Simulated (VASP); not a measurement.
# A VASP study of CuTe (r2SCAN): structure first, properties next, part 5 of 6

Wanted: the relaxed cell of CuTe and its properties. The start is a cell from a database of measured crystal structures.

VASP 6.6.1; r2SCAN, no spin polarisation; plane waves and PAW (Cu, Te).

Still holding for the runs below: This run has no spin polarisation, although Cu can carry a moment. The k-mesh is coarse for a metal.

So far. Step 7 (Vibrations at Γ (r2SCAN)): The three acoustic modes lie within 9.5 cm⁻¹ of zero, and all others are real. By the characters of their eigenvectors the optical modes sort into (cm⁻¹) Raman active: Bg 74, Bg 84, Bg 115, Ag 141, Ag 148, Bg 207; infrared active: Bu 88, Bu 160, Bu 192. B labels carry no number here, since it depends on the setting of the axes. With a centre of inversion no mode is active in both. Step 8 (Volume scan with r2SCAN): The pressure here is 4.81 GPa.

### 9. Volume scan with r2SCAN (run 2)

The input, INCAR:

```
SYSTEM = CuTe
PREC = Accurate
ENCUT = 400
EDIFF = 1E-06
NELM = 100
ISMEAR = 0
SIGMA = 0.05
LREAL = .FALSE.
ALGO = Normal
METAGGA = R2SCAN
LASPH = .TRUE.
NBANDS = 23
LORBIT = 11
LWAVE = .FALSE.
LCHARG = .FALSE.
KPAR = 4
ISIF = 2
```

The input, POSCAR:

```
CuTe
1.0
    3.3092667208      0.0000000000      0.0000000000
    0.0000000000      3.9386085213      0.0000000000
    0.0000000000      0.0000000000      7.1008348563
Cu Te
2 2
Direct
    0.0000000000      0.5000000000      0.4721358908
    0.5000000000      0.0000000000      0.5278641092
    0.0000000000      0.0000000000      0.2423072613
    0.5000000000      0.5000000000      0.7576927387
```

The input, KPOINTS:

```
Automatic mesh
0
Gamma
6 5 3
0 0 0
```

PAW data sets: Cu and Te (PBE family, release 64).

Command:

```
$ mpirun -np 4 vasp_std
```

The log of the run:

```text
[... set-up lines as in an earlier step ...]
 entering main loop
       N       E                     dE             d eps       ncg     rms          rms(c)
DAV:   1     0.161019255742E+03    0.16102E+03   -0.12645E+04  1104   0.142E+03
DAV:   2    -0.638925862331E+02   -0.22491E+03   -0.21512E+03  1104   0.307E+02
DAV:   3    -0.789109315379E+02   -0.15018E+02   -0.14576E+02  1453   0.106E+02
DAV:   4    -0.794439292031E+02   -0.53300E+00   -0.53206E+00  1446   0.177E+01
DAV:   5    -0.794626932367E+02   -0.18764E-01   -0.18763E-01  1675   0.334E+00    0.146E+01
DAV:   6    -0.748506492288E+02    0.46120E+01   -0.33803E+01  1307   0.160E+02    0.113E+01
DAV:   7    -0.727042151862E+02    0.21464E+01   -0.72701E+00  1444   0.834E+01    0.466E+00
DAV:   8    -0.728358448645E+02   -0.13163E+00   -0.15725E+00  1760   0.302E+01    0.295E+00
DAV:   9    -0.727434248973E+02    0.92420E-01   -0.51660E-01  1538   0.214E+01    0.105E+00
DAV:  10    -0.727520060244E+02   -0.85811E-02   -0.50325E-02  1582   0.658E+00    0.660E-01
DAV:  11    -0.727472231422E+02    0.47829E-02   -0.19863E-02  1361   0.445E+00    0.233E-01
DAV:  12    -0.727475503538E+02   -0.32721E-03   -0.26879E-03  1726   0.840E-01    0.131E-01
DAV:  13    -0.727475529988E+02   -0.26450E-05   -0.79232E-05  1716   0.926E-02    0.874E-02
DAV:  14    -0.727475914331E+02   -0.38434E-04   -0.27636E-05  1363   0.142E-01    0.634E-02
DAV:  15    -0.727475106522E+02    0.80781E-04   -0.22971E-04  1466   0.509E-01    0.215E-02
DAV:  16    -0.727475151306E+02   -0.44783E-05   -0.32997E-05  1239   0.326E-02    0.214E-02
DAV:  17    -0.727475147792E+02    0.35135E-06   -0.39929E-07   755   0.918E-03
   1 F= -.72747515E+02 E0= -.72746688E+02  d E =-.165418E-02
```

Wall time 33 s (4 MPI ranks of Intel Xeon Platinum 8124M at 3.00GHz (Skylake/Cascade Lake), shared host); peak memory 0.76 GiB.

Parts of OUTCAR (step 9):

```text
   ENCUT  =  400.0 eV  29.40 Ry    5.42 a.u.   5.40  6.42 11.58*2*pi/ulx,y,z

   NELECT =      34.0000    total number of electrons

 E-fermi :   5.9557

 k-point     1 :       0.0000    0.0000    0.0000
  band No.  band energies     occupation
    ...
     11       3.1165      2.00000
     12       3.5531      2.00000
     13       3.9161      2.00000
     14       4.0601      2.00000
     15       5.0660      2.00000
     16       6.5891      0.00000
     17       6.7561      0.00000
     18       8.5580      0.00000
     19       8.8053      0.00000
     20       9.3981      0.00000
    ...

  Total        1.5237983      1.7421489      1.9325247      0.0000000      0.0000000      0.0000000
  in kB       26.3787407     30.1586464     33.4542768      0.0000000      0.0000000      0.0000000
  external PRESSURE =      29.9972213 kB  Pullay stress =       0.0000000 kB

 POSITION                                       TOTAL-FORCE (eV/Angst)
 -----------------------------------------------------------------------------------
      0.00000      1.96930      3.35256         0.000000      0.000000     -0.061170
      1.65463      0.00000      3.74828         0.000000      0.000000      0.061170
      0.00000      0.00000      1.72058         0.000000      0.000000     -0.472481
      1.65463      1.96930      5.38025         0.000000      0.000000      0.472481
 -----------------------------------------------------------------------------------
    total drift:                                0.000000      0.000000      0.000000

  FREE ENERGIE OF THE ION-ELECTRON SYSTEM (eV)
  ---------------------------------------------------
  free  energy   TOTEN  =       -72.7475147792 eV

  energy  without entropy=      -72.7458606016  energy(sigma->0) =      -72.74668769

[... 5 parts as in an earlier step ...]

[... 11 further parts left out ...]
```

Numbers from this step:

```
free energy (TOTEN)     : -72.7475 eV
energy at zero smearing : -72.7467 eV
Fermi energy            : 5.956 eV
pressure                : 3.000 GPa
```

Force by atom:

```csv
atom,x (eV/Å),y (eV/Å),z (eV/Å),size
Cu1,0.000,0.000,-0.061,0.061
Cu2,0.000,0.000,0.061,0.061
Te3,0.000,0.000,-0.472,0.472
Te4,0.000,0.000,0.472,0.472
```

The pressure falls from 4.81 to 3.00 GPa.

The run ends at a pressure of 3.00 GPa, with forces up to 0.47 eV/Å.

### 10. Volume scan with r2SCAN (run 3)

INCAR is that of step 9.

The input, POSCAR:

```
CuTe
1.0
    3.3320899711      0.0000000000      0.0000000000
    0.0000000000      3.9657721971      0.0000000000
    0.0000000000      0.0000000000      7.1498076787
Cu Te
2 2
Direct
    0.0000000000      0.5000000000      0.4721358908
    0.5000000000      0.0000000000      0.5278641092
    0.0000000000      0.0000000000      0.2423072613
    0.5000000000      0.5000000000      0.7576927387
```

KPOINTS is that of step 9.

Command:

```
$ mpirun -np 4 vasp_std
```

The log of the run:

```text
[... set-up lines as in an earlier step ...]
 entering main loop
       N       E                     dE             d eps       ncg     rms          rms(c)
DAV:   1     0.160202243395E+03    0.16020E+03   -0.12399E+04  1104   0.140E+03
DAV:   2    -0.639716228333E+02   -0.22417E+03   -0.21419E+03  1104   0.305E+02
DAV:   3    -0.789549555813E+02   -0.14983E+02   -0.14467E+02  1466   0.105E+02
DAV:   4    -0.794945486591E+02   -0.53959E+00   -0.53879E+00  1360   0.179E+01
[...]
DAV:  15    -0.727768674698E+02    0.25768E-04   -0.84463E-05  1504   0.286E-01    0.157E-02
DAV:  16    -0.727768689559E+02   -0.14862E-05   -0.17583E-05  1183   0.254E-02    0.167E-02
DAV:  17    -0.727768690628E+02   -0.10686E-06   -0.30378E-07   671   0.529E-03
   1 F= -.72776869E+02 E0= -.72775965E+02  d E =-.180879E-02
```

It took 34 s on 4 MPI ranks; peak memory 0.75 GiB; 2.2 min of CPU time.

Parts of OUTCAR (step 10):

```text
  Total        0.7283788      0.8434876      0.9431955      0.0000000      0.0000000      0.0000000
  in kB       12.3517662     14.3037677     15.9946031      0.0000000      0.0000000      0.0000000
  external PRESSURE =      14.2167123 kB  Pullay stress =       0.0000000 kB

 POSITION                                       TOTAL-FORCE (eV/Angst)
 -----------------------------------------------------------------------------------
      0.00000      1.98289      3.37568         0.000000      0.000000     -0.032450
      1.66604      0.00000      3.77413         0.000000      0.000000      0.032450
      0.00000      0.00000      1.73245         0.000000      0.000000     -0.225144
      1.66604      1.98289      5.41736         0.000000      0.000000      0.225144
 -----------------------------------------------------------------------------------
    total drift:                                0.000000      0.000000      0.000000

  FREE ENERGIE OF THE ION-ELECTRON SYSTEM (eV)
  ---------------------------------------------------
  free  energy   TOTEN  =       -72.7768690628 eV

  energy  without entropy=      -72.7750602694  energy(sigma->0) =      -72.77596467

[... 1 part as in an earlier step ...]

[... 2 further parts left out ...]
[key lines of the parts left out:]
E-fermi :   5.6969
```

The pressure falls from 3.00 to 1.42 GPa.

The run ends at a pressure of 1.42 GPa, with forces up to 0.23 eV/Å.

### 11. Volume scan with r2SCAN (run 4)

INCAR is that of step 10.

The input, POSCAR:

```
CuTe
1.0
    3.3546047755      0.0000000000      0.0000000000
    0.0000000000      3.9925687680      0.0000000000
    0.0000000000      0.0000000000      7.1981186555
Cu Te
2 2
Direct
    0.0000000000      0.5000000000      0.4721358908
    0.5000000000      0.0000000000      0.5278641092
    0.0000000000      0.0000000000      0.2423072613
    0.5000000000      0.5000000000      0.7576927387
```

KPOINTS is that of step 10.

Command:

```
$ mpirun -np 4 vasp_std
```

The log of the run:

```text
[... set-up lines as in an earlier step ...]
 entering main loop
       N       E                     dE             d eps       ncg     rms          rms(c)
DAV:   1     0.158291216549E+03    0.15829E+03   -0.12526E+04  1104   0.139E+03
DAV:   2    -0.641383707192E+02   -0.22243E+03   -0.21272E+03  1104   0.301E+02
DAV:   3    -0.789852183701E+02   -0.14847E+02   -0.14382E+02  1435   0.105E+02
DAV:   4    -0.795340001068E+02   -0.54878E+00   -0.54793E+00  1388   0.180E+01
[...]
DAV:  15    -0.727878498687E+02    0.19902E-04   -0.64903E-05  1506   0.253E-01    0.126E-02
DAV:  16    -0.727878500275E+02   -0.15887E-06   -0.12345E-05  1260   0.227E-02    0.949E-03
DAV:  17    -0.727878497136E+02    0.31395E-06   -0.20476E-07   699   0.449E-03
   1 F= -.72787850E+02 E0= -.72786855E+02  d E =-.198921E-02
```

Wall time 33 s (4 MPI ranks); peak memory 0.77 GiB.

OUTCAR, selected parts (step 11):

```text
  Total        0.0394659      0.0432283      0.0592271      0.0000000      0.0000000      0.0000000
  in kB        0.6558735      0.7183997      0.9842792      0.0000000      0.0000000      0.0000000
  external PRESSURE =       0.7861841 kB  Pullay stress =       0.0000000 kB

 POSITION                                       TOTAL-FORCE (eV/Angst)
 -----------------------------------------------------------------------------------
      0.00000      1.99628      3.39849         0.000000      0.000000     -0.004762
      1.67730      0.00000      3.79963         0.000000      0.000000      0.004762
      0.00000      0.00000      1.74416         0.000000      0.000000      0.000019
      1.67730      1.99628      5.45396         0.000000      0.000000     -0.000019
 -----------------------------------------------------------------------------------
    total drift:                                0.000000      0.000000      0.000000

  FREE ENERGIE OF THE ION-ELECTRON SYSTEM (eV)
  ---------------------------------------------------
  free  energy   TOTEN  =       -72.7878497136 eV

  energy  without entropy=      -72.7858604995  energy(sigma->0) =      -72.78685511

[... 2 parts as in an earlier step ...]

[... 1 further part left out ...]
[key lines of the parts left out:]
E-fermi :   5.4486
```

The pressure falls from 1.42 to 0.08 GPa.

The run ends at a pressure of 0.08 GPa, with forces up to 0.0048 eV/Å.

### 12. Volume scan with r2SCAN (run 5)

INCAR is that of step 11.

The input, POSCAR:

```
CuTe
1.0
    3.3768213486      0.0000000000      0.0000000000
    0.0000000000      4.0190103913      0.0000000000
    0.0000000000      0.0000000000      7.2457897047
Cu Te
2 2
Direct
    0.0000000000      0.5000000000      0.4721358908
    0.5000000000      0.0000000000      0.5278641092
    0.0000000000      0.0000000000      0.2423072613
    0.5000000000      0.5000000000      0.7576927387
```

KPOINTS is that of step 11.

Command:

```
$ mpirun -np 4 vasp_std
```

The log of the run:

```text
[... set-up lines as in an earlier step ...]
 entering main loop
       N       E                     dE             d eps       ncg     rms          rms(c)
DAV:   1     0.157143104526E+03    0.15714E+03   -0.12467E+04  1104   0.138E+03
DAV:   2    -0.644235690748E+02   -0.22157E+03   -0.21224E+03  1104   0.301E+02
DAV:   3    -0.790095349967E+02   -0.14586E+02   -0.14105E+02  1436   0.102E+02
DAV:   4    -0.795511664789E+02   -0.54163E+00   -0.54049E+00  1419   0.178E+01
[...]
DAV:  16    -0.727827519182E+02    0.31413E-05   -0.17285E-06  1001   0.325E-02    0.161E-02
DAV:  17    -0.727827496891E+02    0.22292E-05   -0.12279E-06   757   0.164E-02    0.783E-03
DAV:  18    -0.727827488858E+02    0.80331E-06   -0.93326E-07   640   0.775E-03
   1 F= -.72782749E+02 E0= -.72781650E+02  d E =-.219697E-02
```

Run time: 36 s. Hardware: 4 MPI ranks; peak memory 0.76 GiB.

Parts of OUTCAR (step 12):

```text
  Total       -0.6939688     -0.8035526     -0.8733229      0.0000000      0.0000000      0.0000000
  in kB      -11.3067452    -13.0921788    -14.2289382      0.0000000      0.0000000      0.0000000
  external PRESSURE =     -12.8759541 kB  Pullay stress =       0.0000000 kB

 POSITION                                       TOTAL-FORCE (eV/Angst)
 -----------------------------------------------------------------------------------
      0.00000      2.00951      3.42100         0.000000      0.000000      0.019347
      1.68841      0.00000      3.82479         0.000000      0.000000     -0.019347
      0.00000      0.00000      1.75571         0.000000      0.000000      0.209010
      1.68841      2.00951      5.49008         0.000000      0.000000     -0.209010
 -----------------------------------------------------------------------------------
    total drift:                                0.000000      0.000000      0.000000

  FREE ENERGIE OF THE ION-ELECTRON SYSTEM (eV)
  ---------------------------------------------------
  free  energy   TOTEN  =       -72.7827488858 eV

  energy  without entropy=      -72.7805519152  energy(sigma->0) =      -72.78165040

[... 1 part as in an earlier step ...]

[... 2 further parts left out ...]
[key lines of the parts left out:]
E-fermi :   5.2105
```

The pressure falls from 0.08 to -1.29 GPa, so it vanishes between these two volumes.

### 13. Volume scan with r2SCAN (run 6)

INCAR is that of step 12.

The input, POSCAR:

```
CuTe
1.0
    3.3987493744      0.0000000000      0.0000000000
    0.0000000000      4.0451085927      0.0000000000
    0.0000000000      0.0000000000      7.2928416056
Cu Te
2 2
Direct
    0.0000000000      0.5000000000      0.4721358908
    0.5000000000      0.0000000000      0.5278641092
    0.0000000000      0.0000000000      0.2423072613
    0.5000000000      0.5000000000      0.7576927387
```

KPOINTS is that of step 12.

Command:

```
$ mpirun -np 4 vasp_std
```

The log of the run:

```text
[... set-up lines as in an earlier step ...]
 entering main loop
       N       E                     dE             d eps       ncg     rms          rms(c)
DAV:   1     0.161504327568E+03    0.16150E+03   -0.12458E+04  1104   0.138E+03
DAV:   2    -0.634601521418E+02   -0.22496E+03   -0.21564E+03  1104   0.305E+02
DAV:   3    -0.789664480894E+02   -0.15506E+02   -0.15035E+02  1428   0.105E+02
DAV:   4    -0.795512216023E+02   -0.58477E+00   -0.58379E+00  1412   0.185E+01
[...]
DAV:  15    -0.727629101197E+02    0.11210E-04   -0.43348E-05  1648   0.169E-01    0.437E-02
DAV:  16    -0.727629071012E+02    0.30185E-05   -0.45706E-06  1471   0.187E-02    0.308E-02
DAV:  17    -0.727629062768E+02    0.82435E-06   -0.52366E-07   672   0.203E-02
   1 F= -.72762906E+02 E0= -.72761692E+02  d E =-.242829E-02
```

Elapsed: 33 s, on 4 MPI ranks; peak memory 0.75 GiB.

Parts of OUTCAR (step 13):

```text
  Total       -1.2874369     -1.5165893     -1.6439806      0.0000000      0.0000000      0.0000000
  in kB      -20.5726598    -24.2344114    -26.2700664      0.0000000      0.0000000      0.0000000
  external PRESSURE =     -23.6923792 kB  Pullay stress =       0.0000000 kB

 POSITION                                       TOTAL-FORCE (eV/Angst)
 -----------------------------------------------------------------------------------
      0.00000      2.02255      3.44321         0.000000      0.000000      0.038286
      1.69937      0.00000      3.84963         0.000000      0.000000     -0.038286
      0.00000      0.00000      1.76711         0.000000      0.000000      0.398997
      1.69937      2.02255      5.52573         0.000000      0.000000     -0.398997
 -----------------------------------------------------------------------------------
    total drift:                                0.000000      0.000000      0.000000

  FREE ENERGIE OF THE ION-ELECTRON SYSTEM (eV)
  ---------------------------------------------------
  free  energy   TOTEN  =       -72.7629062768 eV

  energy  without entropy=      -72.7604779842  energy(sigma->0) =      -72.76169213

[... 1 part as in an earlier step ...]

[... 2 further parts left out ...]
[key lines of the parts left out:]
E-fermi :   4.9819
```

The pressure falls from -1.29 to -2.37 GPa.

The run ends at a pressure of -2.37 GPa, with forces up to 0.40 eV/Å.

### 14. Volume scan with r2SCAN (run 7)

A prediction first. A parabola through the 6 pressures of evenly scaled cells so far, P = 0.02 -67.2 t +162 t² GPa with t = ln(V/V₁) and V₁ the volume at scale 1, gives -3.35 GPa at t = +0.0583.

INCAR is that of step 13.

The input, POSCAR:

```
CuTe
1.0
    3.4203980433      0.0000000000      0.0000000000
    0.0000000000      4.0708743103      0.0000000000
    0.0000000000      0.0000000000      7.3392940785
Cu Te
2 2
Direct
    0.0000000000      0.5000000000      0.4721358908
    0.5000000000      0.0000000000      0.5278641092
    0.0000000000      0.0000000000      0.2423072613
    0.5000000000      0.5000000000      0.7576927387
```

KPOINTS is that of step 13.

Command:

```
$ mpirun -np 4 vasp_std
```

The log of the run:

```text
[... set-up lines as in an earlier step ...]
 entering main loop
       N       E                     dE             d eps       ncg     rms          rms(c)
DAV:   1     0.157635337525E+03    0.15764E+03   -0.12402E+04  1104   0.136E+03
DAV:   2    -0.639543381527E+02   -0.22159E+03   -0.21185E+03  1104   0.300E+02
DAV:   3    -0.789800553819E+02   -0.15026E+02   -0.14528E+02  1449   0.103E+02
DAV:   4    -0.795429725260E+02   -0.56292E+00   -0.56207E+00  1375   0.180E+01
[...]
DAV:  15    -0.727301911489E+02    0.25469E-04   -0.75418E-05  1458   0.250E-01    0.617E-02
DAV:  16    -0.727301879911E+02    0.31579E-05   -0.99236E-06  1712   0.272E-02    0.445E-02
DAV:  17    -0.727301874630E+02    0.52804E-06   -0.42127E-07   685   0.143E-02
   1 F= -.72730187E+02 E0= -.72728847E+02  d E =-.268140E-02
```

It took 33 s on 4 MPI ranks; peak memory 0.77 GiB; 2.1 min of CPU time.

Parts of OUTCAR (step 14):

```text
  Total       -1.8338990     -2.1756922     -2.3605991      0.0000000      0.0000000      0.0000000
  in kB      -28.7519534    -34.1106044    -37.0095833      0.0000000      0.0000000      0.0000000
  external PRESSURE =     -33.2907137 kB  Pullay stress =       0.0000000 kB

 POSITION                                       TOTAL-FORCE (eV/Angst)
 -----------------------------------------------------------------------------------
      0.00000      2.03544      3.46514         0.000000      0.000000      0.050309
      1.71020      0.00000      3.87415         0.000000      0.000000     -0.050309
      0.00000      0.00000      1.77836         0.000000      0.000000      0.574303
      1.71020      2.03544      5.56093         0.000000      0.000000     -0.574303
 -----------------------------------------------------------------------------------
    total drift:                                0.000000      0.000000      0.000000

  FREE ENERGIE OF THE ION-ELECTRON SYSTEM (eV)
  ---------------------------------------------------
  free  energy   TOTEN  =       -72.7301874630 eV

  energy  without entropy=      -72.7275060652  energy(sigma->0) =      -72.72884676

[... 1 part as in an earlier step ...]

[... 2 further parts left out ...]
[key lines of the parts left out:]
E-fermi :   4.7622
```

The pressure falls from -2.37 to -3.33 GPa. The parabola predicted -3.35 GPa, -0.02 GPa off.

### 15. The series together

Times are for 4 MPI ranks of Intel Xeon Platinum 8124M at 3.00GHz (Skylake/Cascade Lake), shared host. Results by setting:

```csv
no.,volume scale,energy above the lowest point (meV/atom),pressure (GPa),time,memory (GiB)
1,0.94,22.51,4.815,32 s,0.75
2,0.96,10.04,3.000,33 s,0.76
3,0.98,2.72,1.422,34 s,0.75
4,1,0,0.07862,33 s,0.77
5,1.02,1.3,-1.288,36 s,0.76
6,1.04,6.29,-2.369,33 s,0.75
7,1.06,14.5,-3.329,33 s,0.77
```

### 16. Fit for r2SCAN

This step: Birch-Murnaghan fit, r2SCAN; plane waves and PAW (VASP 6.6.1).

Derived from the runs above.

Numbers from this step:

```
pressure derivative of the bulk modulus : 4.767
r.m.s. error of the fit                 : 9.54e-6 eV/atom
minimum inside the sampled range        : yes
bulk modulus                            : 66.73 GPa
equilibrium volume of the fit           : 24.18 Å³/atom
```

Energy above the fitted minimum against volume:

```csv
volume (Å³/atom),energy above the fitted minimum (eV/atom)
22.66,0.0226
23.14,0.0101
23.62,0.00279
24.10,6.7e-5
24.58,0.00137
25.07,0.00636
25.55,0.0146
```

The fitted volume lies +0.31 % from the relaxed one. At a finite cutoff and mesh the minimum of the energy and the zero of the stress don't quite coincide, and the relaxation stops at a threshold. The atoms bear forces along the scan, since they were held; freeing them would lower the modulus.

[end of part 5 of 6]

[Lines on the potential files, build, host, timing and source positions are cut from VASP's logs without a mark.]

[Logs are printed without paths, hosts, clocks, repeated set-up lines and the standing remarks that a program may print on its own settings, such as how far it seeks lower states.]

[Hosts, paths, dates, database ids (printed as entryN), source tags and the programs' standing remarks are cut or masked in the printed files.]

[A measured line is paired with the nearest computed mode of its activity, which favours agreement.]

[In band tables of VASP the shares of atoms and orbitals are scaled to a sum of 1 inside the atoms' spheres.]
